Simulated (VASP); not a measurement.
Crystal: Ca3PbO.

```xyz
5
Lattice="4.8470 0.0000 0.0000 0.0000 4.8470 0.0000 0.0000 0.0000 4.8470" Properties=species:S:1:pos:R:3 pbc="T T T"
Pb    0.0000    0.0000    0.0000
Ca    2.4235    2.4235    0.0000
Ca    2.4235    0.0000    2.4235
Ca    0.0000    2.4235    2.4235
O     2.4235    2.4235    2.4235
```

| Item | Value |
| --- | --- |
| Program | VASP 6.6.1 |
| Task | relaxation of cell and atoms |
| Functional | PBEsol |
| Potentials or basis | VASP PAW PBE potentials, release 64 (Pb_d, Ca_sv, O) |
| Cutoff | 600 eV |
| k mesh | 6 × 6 × 6 |
| Occupations | fermi-dirac, width 0.05 eV |
| Spin | no spin polarisation |

At the start: pressure -1.4 GPa; volume 22.77 Å³/atom.

**Question.** How do energy, volume and symmetry change on relaxing?

**Answer.** Over 3 steps the energy falls by 2.7 meV/atom and the volume is 22.18 Å³/atom (-2.6 %); space group Pm-3m (No. 221, to 0.05 Å).

Step by step:
```tsv
step	energy change (eV)	largest force (eV/Å)	pressure (GPa)	volume (Å³)
1	0.0000	0.0000	-1.44	113.87
2	-0.0134	0.0000	0.20	110.53
3	-0.0137	0.0000	-0.01	110.90
```

Final structure:
```yaml
crystal:
  lattice:
    - [4.80447, 0.00000, 0.00000]
    - [0.00000, 4.80447, 0.00000]
    - [0.00000, 0.00000, 4.80447]
  atoms:
    - { symbol: Pb, position: [0.00000, 0.00000, 0.00000] }
    - { symbol: Ca, position: [0.50000, 0.50000, 0.00000] }
    - { symbol: Ca, position: [0.50000, 0.00000, 0.50000] }
    - { symbol: Ca, position: [0.00000, 0.50000, 0.50000] }
    - { symbol: O, position: [0.50000, 0.50000, 0.50000] }
```

Caveat: the PAW data sets were made with another functional, which shifts forces and pressure a little.

Cost: the PBEsol cell relaxation behind this (5 atoms in its input) took 2.7 min (wall time) on one MPI rank of Intel Xeon 6975P-C (Granite Rapids). Launch command: `mpirun -np 1 vasp_std > vasp.out`. The host was shared with other jobs, which can slow a run.
